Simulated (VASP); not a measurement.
# SrMn2As2: input slips in a magnetic run and what they do, part 2 of 2

Some runs on the magnet SrMn2As2 get a fault in the input on purpose. Which of them show, and how? The starting structure is a computed structure from the Materials Project. The reference starts from antiferromagnetic moments, in one pattern that fits into this cell.

VASP 6.6.1.

Results so far: reference 3.42 μB on Mn; a smearing far too wide 0.00 μB on Mn.

## Step 5: Run with too few electronic steps

Level of this step: PBEsol, spin-polarised from an antiferromagnetic start; plane waves and PAW (Sr_sv, As, Mn_pv) (VASP).

A slip made on purpose: too few electronic steps. Against step 2 the input has NELM = 5.

The input, INCAR:

```
SYSTEM = SrMn2As2
PREC = Accurate
ENCUT = 400
EDIFF = 1E-07
NELM = 5
ISMEAR = 1
SIGMA = 0.15
LREAL = .FALSE.
ALGO = Normal
GGA = PS
NBANDS = 31
ISPIN = 2
MAGMOM = 0 0 0 4.8 -4.8
LASPH = .TRUE.
LMAXMIX = 4
LORBIT = 11
LWAVE = .FALSE.
LCHARG = .FALSE.
KPAR = 8
```

The input, POSCAR:

```
SrMn2As2
1.0
    4.0763099881      0.0000000000      0.0000000000
   -2.0381549941      3.5301880034      0.0000000000
    0.0000000000      0.0000000000      7.3514670000
Sr As Mn
1 2 2
Direct
    0.0000000000      0.0000000000      0.0000000000
    0.3333333333      0.6666666667      0.2820430000
    0.6666666667      0.3333333333      0.7179570000
    0.3333333333      0.6666666667      0.6123170000
    0.6666666667      0.3333333333      0.3876830000
```

The input, KPOINTS:

```
Automatic mesh
0
Gamma
8 8 4
0 0 0
```

The projector-augmented-wave data sets are Sr_sv, As and Mn_pv (PBE family, release 64).

Command:

```bash
mpirun -np 8 vasp_std
```

The program printed:

```text
[... set-up lines as in an earlier step ...]
 entering main loop
       N       E                     dE             d eps       ncg     rms          rms(c)
[... 4 cycles as in an earlier step ...]
DAV:   5    -0.372091249063E+02   -0.24343E-01   -0.24332E-01  5598   0.223E+00
 -----------------------------------------------------------------------------
|                                                                             |
|           W    W    AA    RRRRR   N    N  II  N    N   GGGG   !!!           |
|           W    W   A  A   R    R  NN   N  II  NN   N  G    G  !!!           |
|           W    W  A    A  R    R  N N  N  II  N N  N  G       !!!           |
|           W WW W  AAAAAA  RRRRR   N  N N  II  N  N N  G  GGG   !            |
|           WW  WW  A    A  R   R   N   NN  II  N   NN  G    G                |
|           W    W  A    A  R    R  N    N  II  N    N   GGGG   !!!           |
|                                                                             |
|     The electronic self-consistency was not achieved in the given           |
|     number of steps (NELM). The forces and other quantities evaluated       |
|     might not be reliable so examine the results carefully. If you find     |
|     spurious results, we suggest increasing NELM, if you were close to      |
|     convergence or switching to a different ALGO or adjusting the           |
|     density mixing parameters otherwise.                                    |
|                                                                             |
 -----------------------------------------------------------------------------

   1 F= -.37209125E+02 E0= -.37208595E+02  d E =-.159098E-02  mag=    -0.0000
```

The job ended after 5.8 s (8 MPI ranks of AMD EPYC 9R45, shared host; peak memory 2.1 GiB).

From OUTCAR (step 5):

```text
  Total     -116.2516542   -116.2516542   -131.3953335      0.0000000      0.0000000      0.0000000
  in kB    -1760.6404438  -1760.6404438  -1989.9926581      0.0000000      0.0000000      0.0000000
  external PRESSURE =   -1837.0911819 kB  Pullay stress =       0.0000000 kB

 POSITION                                       TOTAL-FORCE (eV/Angst)
 -----------------------------------------------------------------------------------
      0.00000      0.00000      0.00000         0.000000      0.000000      0.000000
     -0.00000      2.35346      2.07343        -0.000000      0.000000     -1.654126
      2.03815      1.17673      5.27804         0.000000     -0.000000      1.654126
     -0.00000      2.35346      4.50143        -0.000000      0.000000      0.429123
      2.03815      1.17673      2.85004         0.000000     -0.000000     -0.429123
 -----------------------------------------------------------------------------------
    total drift:                               -0.000000      0.000000      0.000000

  FREE ENERGIE OF THE ION-ELECTRON SYSTEM (eV)
  ---------------------------------------------------
  free  energy   TOTEN  =       -37.2091249063 eV

  energy  without entropy=      -37.2075339254  energy(sigma->0) =      -37.20859458

 magnetization (x)
# of ion       s       p       d       tot
------------------------------------------
    1        0.000   0.000   0.000   0.000
    2        0.002   0.025  -0.017   0.009
    3       -0.002  -0.025   0.017  -0.009
    4        0.040   0.043   3.308   3.391
    5       -0.040  -0.043  -3.308  -3.391
--------------------------------------------------
tot          0.000   0.000  -0.000  -0.000

[... 2 parts as in an earlier step ...]

[... 1 further part left out ...]
[key lines of the parts left out:]
E-fermi :   6.1984
```

The electronic loop didn't reach EDIFF within its 5 cycles (NELM).

## Step 6: Run with starting moments of zero

A slip made on purpose: starting moments of zero. Against step 2 the input has MAGMOM = 0 0 0 0 0 (also changed: NELM).

INCAR: that of step 5 with these lines changed.

```diff
@@ -4,3 +4,3 @@
 EDIFF = 1E-07
-NELM = 5
+NELM = 60
 ISMEAR = 1
@@ -12,3 +12,3 @@
 ISPIN = 2
-MAGMOM = 0 0 0 4.8 -4.8
+MAGMOM = 0 0 0 0 0
 LASPH = .TRUE.
```

POSCAR is that of step 5.

KPOINTS is that of step 5.

Command:

```bash
mpirun -np 8 vasp_std
```

The program printed:

```text
[... set-up lines as in an earlier step ...]
 entering main loop
       N       E                     dE             d eps       ncg     rms          rms(c)
DAV:   1     0.386173832809E+03    0.38617E+03   -0.21522E+04  4804   0.127E+03
DAV:   2    -0.940981759763E+01   -0.39558E+03   -0.37807E+03  4543   0.372E+02
DAV:   3    -0.362561386027E+02   -0.26846E+02   -0.25671E+02  5305   0.987E+01
DAV:   4    -0.373628319719E+02   -0.11067E+01   -0.10988E+01  6927   0.171E+01
[...]
DAV:  17    -0.323572266908E+02    0.26144E-04   -0.47256E-05  5389   0.314E-02    0.433E-02
DAV:  18    -0.323572236529E+02    0.30380E-05   -0.15820E-05  5253   0.145E-02    0.193E-02
DAV:  19    -0.323572236940E+02   -0.41122E-07   -0.76398E-07  5157   0.440E-03
   1 F= -.32357224E+02 E0= -.32354586E+02  d E =-.791193E-02  mag=     0.0000
```

It took 20 s on 8 MPI ranks; peak memory 2.4 GiB; 2.5 min of CPU time.

OUTCAR, selected parts (step 6):

```text
  Total       -7.2708788     -7.2708788     -8.3829521      0.0000000      0.0000000      0.0000000
  in kB     -110.1180305   -110.1180305   -126.9604693      0.0000000      0.0000000      0.0000000
  external PRESSURE =    -115.7321768 kB  Pullay stress =       0.0000000 kB

 POSITION                                       TOTAL-FORCE (eV/Angst)
 -----------------------------------------------------------------------------------
      0.00000      0.00000      0.00000        -0.000000      0.000000     -0.000000
     -0.00000      2.35346      2.07343        -0.000000      0.000000      1.447868
      2.03815      1.17673      5.27804        -0.000000      0.000000     -1.447868
     -0.00000      2.35346      4.50143        -0.000000     -0.000000     -0.878626
      2.03815      1.17673      2.85004         0.000000      0.000000      0.878626
 -----------------------------------------------------------------------------------
    total drift:                               -0.000000      0.000000      0.000000

  FREE ENERGIE OF THE ION-ELECTRON SYSTEM (eV)
  ---------------------------------------------------
  free  energy   TOTEN  =       -32.3572236940 eV

  energy  without entropy=      -32.3493117607  energy(sigma->0) =      -32.35458638

 magnetization (x)
# of ion       s       p       d       tot
------------------------------------------
    1        0.000   0.000  -0.000   0.000
    2        0.000  -0.000   0.000  -0.000
    3        0.000  -0.000   0.000  -0.000
    4        0.000  -0.000   0.000   0.000
    5        0.000  -0.000   0.000   0.000
--------------------------------------------------
tot          0.000  -0.000   0.000   0.000

[... 2 parts as in an earlier step ...]

[... 1 further part left out ...]
[key lines of the parts left out:]
E-fermi :   4.6194
```

Starting moments of zero: the moments inside the Mn spheres have a mean size of 0.00 μB, and the cell carries 0.00 μB, with no gap.

## Step 7: Run with a k mesh far too coarse

A slip made on purpose: a k mesh far too coarse. Against step 2 the input has a 1×1×1 mesh (also changed: NELM, NCORE and KPAR).

INCAR: that of step 6 with these lines changed.

```diff
@@ -12,3 +12,3 @@
 ISPIN = 2
-MAGMOM = 0 0 0 0 0
+MAGMOM = 0 0 0 4.8 -4.8
 LASPH = .TRUE.
@@ -18,2 +18,2 @@
 LCHARG = .FALSE.
-KPAR = 8
+NCORE = 8
```

POSCAR is that of step 6.

The input, KPOINTS:

```
Automatic mesh
0
Gamma
1 1 1
0 0 0
```

Command:

```bash
mpirun -np 8 vasp_std
```

The program printed:

```text
[banner, memory and clock lines left out]
running    8 mpi-ranks, on    1 nodes
[...]
[... a notice as in an earlier step ...]

 [... a notice as in an earlier step ...]

 LDA part: xc-table for (Slater+PW92), standard interpolation
 POSCAR, INCAR and KPOINTS ok, starting setup
[...]
entering main loop
       N       E                     dE             d eps       ncg     rms          rms(c)
DAV:   1     0.405321281239E+03    0.40532E+03   -0.21825E+04   140   0.126E+03
DAV:   2     0.141574912927E+01   -0.40391E+03   -0.39005E+03   132   0.366E+02
DAV:   3    -0.256914858429E+02   -0.27107E+02   -0.25608E+02   152   0.985E+01
DAV:   4    -0.271047288593E+02   -0.14132E+01   -0.13882E+01   216   0.189E+01
[...]
DAV:  21    -0.268274142079E+02   -0.19408E-06   -0.41210E-07   152   0.490E-03    0.120E-03
DAV:  22    -0.268274143183E+02   -0.11038E-06   -0.61236E-08    62   0.214E-03    0.527E-04
DAV:  23    -0.268274143321E+02   -0.13870E-07   -0.10026E-08    62   0.814E-04
   1 F= -.26827414E+02 E0= -.26843038E+02  d E =0.468721E-01  mag=    -0.0000
```

Elapsed: 3.2 s, on 8 MPI ranks; peak memory 0.73 GiB; 21 s of CPU time.

From OUTCAR (step 7):

```text
  Total       -3.6022551     -3.6022551    -10.0157832      0.0000000     -0.0000000      0.0000000
  in kB      -54.5564369    -54.5564369   -151.6898241      0.0000000     -0.0000000      0.0000000
  external PRESSURE =     -86.9342326 kB  Pullay stress =       0.0000000 kB

 POSITION                                       TOTAL-FORCE (eV/Angst)
 -----------------------------------------------------------------------------------
      0.00000      0.00000      0.00000        -0.000000     -0.000000      0.000000
     -0.00000      2.35346      2.07343        -0.000000     -0.000000      3.667832
      2.03815      1.17673      5.27804         0.000000     -0.000000     -3.667832
     -0.00000      2.35346      4.50143         0.000000     -0.000000      3.591352
      2.03815      1.17673      2.85004        -0.000000      0.000000     -3.591352
 -----------------------------------------------------------------------------------
    total drift:                               -0.000000      0.000000      0.000000

  FREE ENERGIE OF THE ION-ELECTRON SYSTEM (eV)
  ---------------------------------------------------
  free  energy   TOTEN  =       -26.8274143321 eV

  energy  without entropy=      -26.8742864372  energy(sigma->0) =      -26.84303837

 magnetization (x)
# of ion       s       p       d       tot
------------------------------------------
    1        0.000   0.000   0.000   0.000
    2        0.000  -0.000   0.000  -0.000
    3       -0.000   0.000  -0.000   0.000
    4        0.000   0.000   0.000   0.000
    5       -0.000  -0.000  -0.000  -0.000
--------------------------------------------------
tot          0.000   0.000   0.000   0.000

[... 1 part as in an earlier step ...]

[... 2 further parts left out ...]
[key lines of the parts left out:]
E-fermi :   6.1397
```

A k mesh far too coarse: the moments inside the Mn spheres have a mean size of 0.00 μB, and the cell carries 0.00 μB.

## Step 8: The runs compared

```
                                         run            ended  mean size of the moment on Mn (μB)  cell (μB)  gap on the mesh (eV)  core minutes
                                   reference        converged                                3.42        0.0                  none           2.8
                     a smearing far too wide        converged                                 0.0        0.0                  none          3.87
a list of starting moments that is one short  stopped by VASP                                   -          -                     -          0.88
                    too few electronic steps    not converged                                   -          -                     -         0.773
                    starting moments of zero        converged                                 0.0        0.0                  none          2.61
                     a k mesh far too coarse        converged                                 0.0        0.0                     -         0.427
```

Core minutes are wall time times ranks of the run shown, on a shared host.

## Step 9: What came out

```
mean size of the moment on Mn, reference                : 3.42 μB
mean size of the moment on Mn, a smearing far too wide  : 0.00 μB
mean size of the moment on Mn, starting moments of zero : 0.00 μB
mean size of the moment on Mn, a k mesh far too coarse  : 0.00 μB
run with a list of starting moments that is one short   : stopped by VASP
run with too few electronic steps                       : not converged
```

VASP stopped by itself in the run with a list of starting moments that is one short. The run with too few electronic steps didn't converge. Finished, but with signs in the output that stand out against the reference: a smearing far too wide, with the Mn moment changed from 3.42 to 0.00 μB (signs: a largest site moment of 0.00 μB against 3.42 μB, a stress that differs by up to 4.3 GPa and a large entropy term in the energy); starting moments of zero, with the Mn moment changed from 3.42 to 0.00 μB and the energy by +319 meV an atom (signs: no moments, where the reference has up to 3.42 μB, a stress of up to 12.7 GPa and forces of up to 1.45 eV/Å); a k mesh far too coarse, with the Mn moment changed from 3.42 to 0.00 μB and the energy by +1421 meV an atom (signs: a largest site moment of 0.00 μB against 3.42 μB, a stress of up to 15.2 GPa, a large entropy term in the energy and forces of up to 3.67 eV/Å). Further runs on this material are not shown.

[Lines on the potential files, build, host, timing and source positions are cut from VASP's logs without a mark.]

[Logs are printed without paths, hosts, clocks, repeated set-up lines and the standing remarks that a program may print on its own settings, such as how far it seeks lower states.]

[Hosts, paths, dates, database ids (printed as entryN), source tags and the programs' standing remarks are cut or masked in the printed files.]
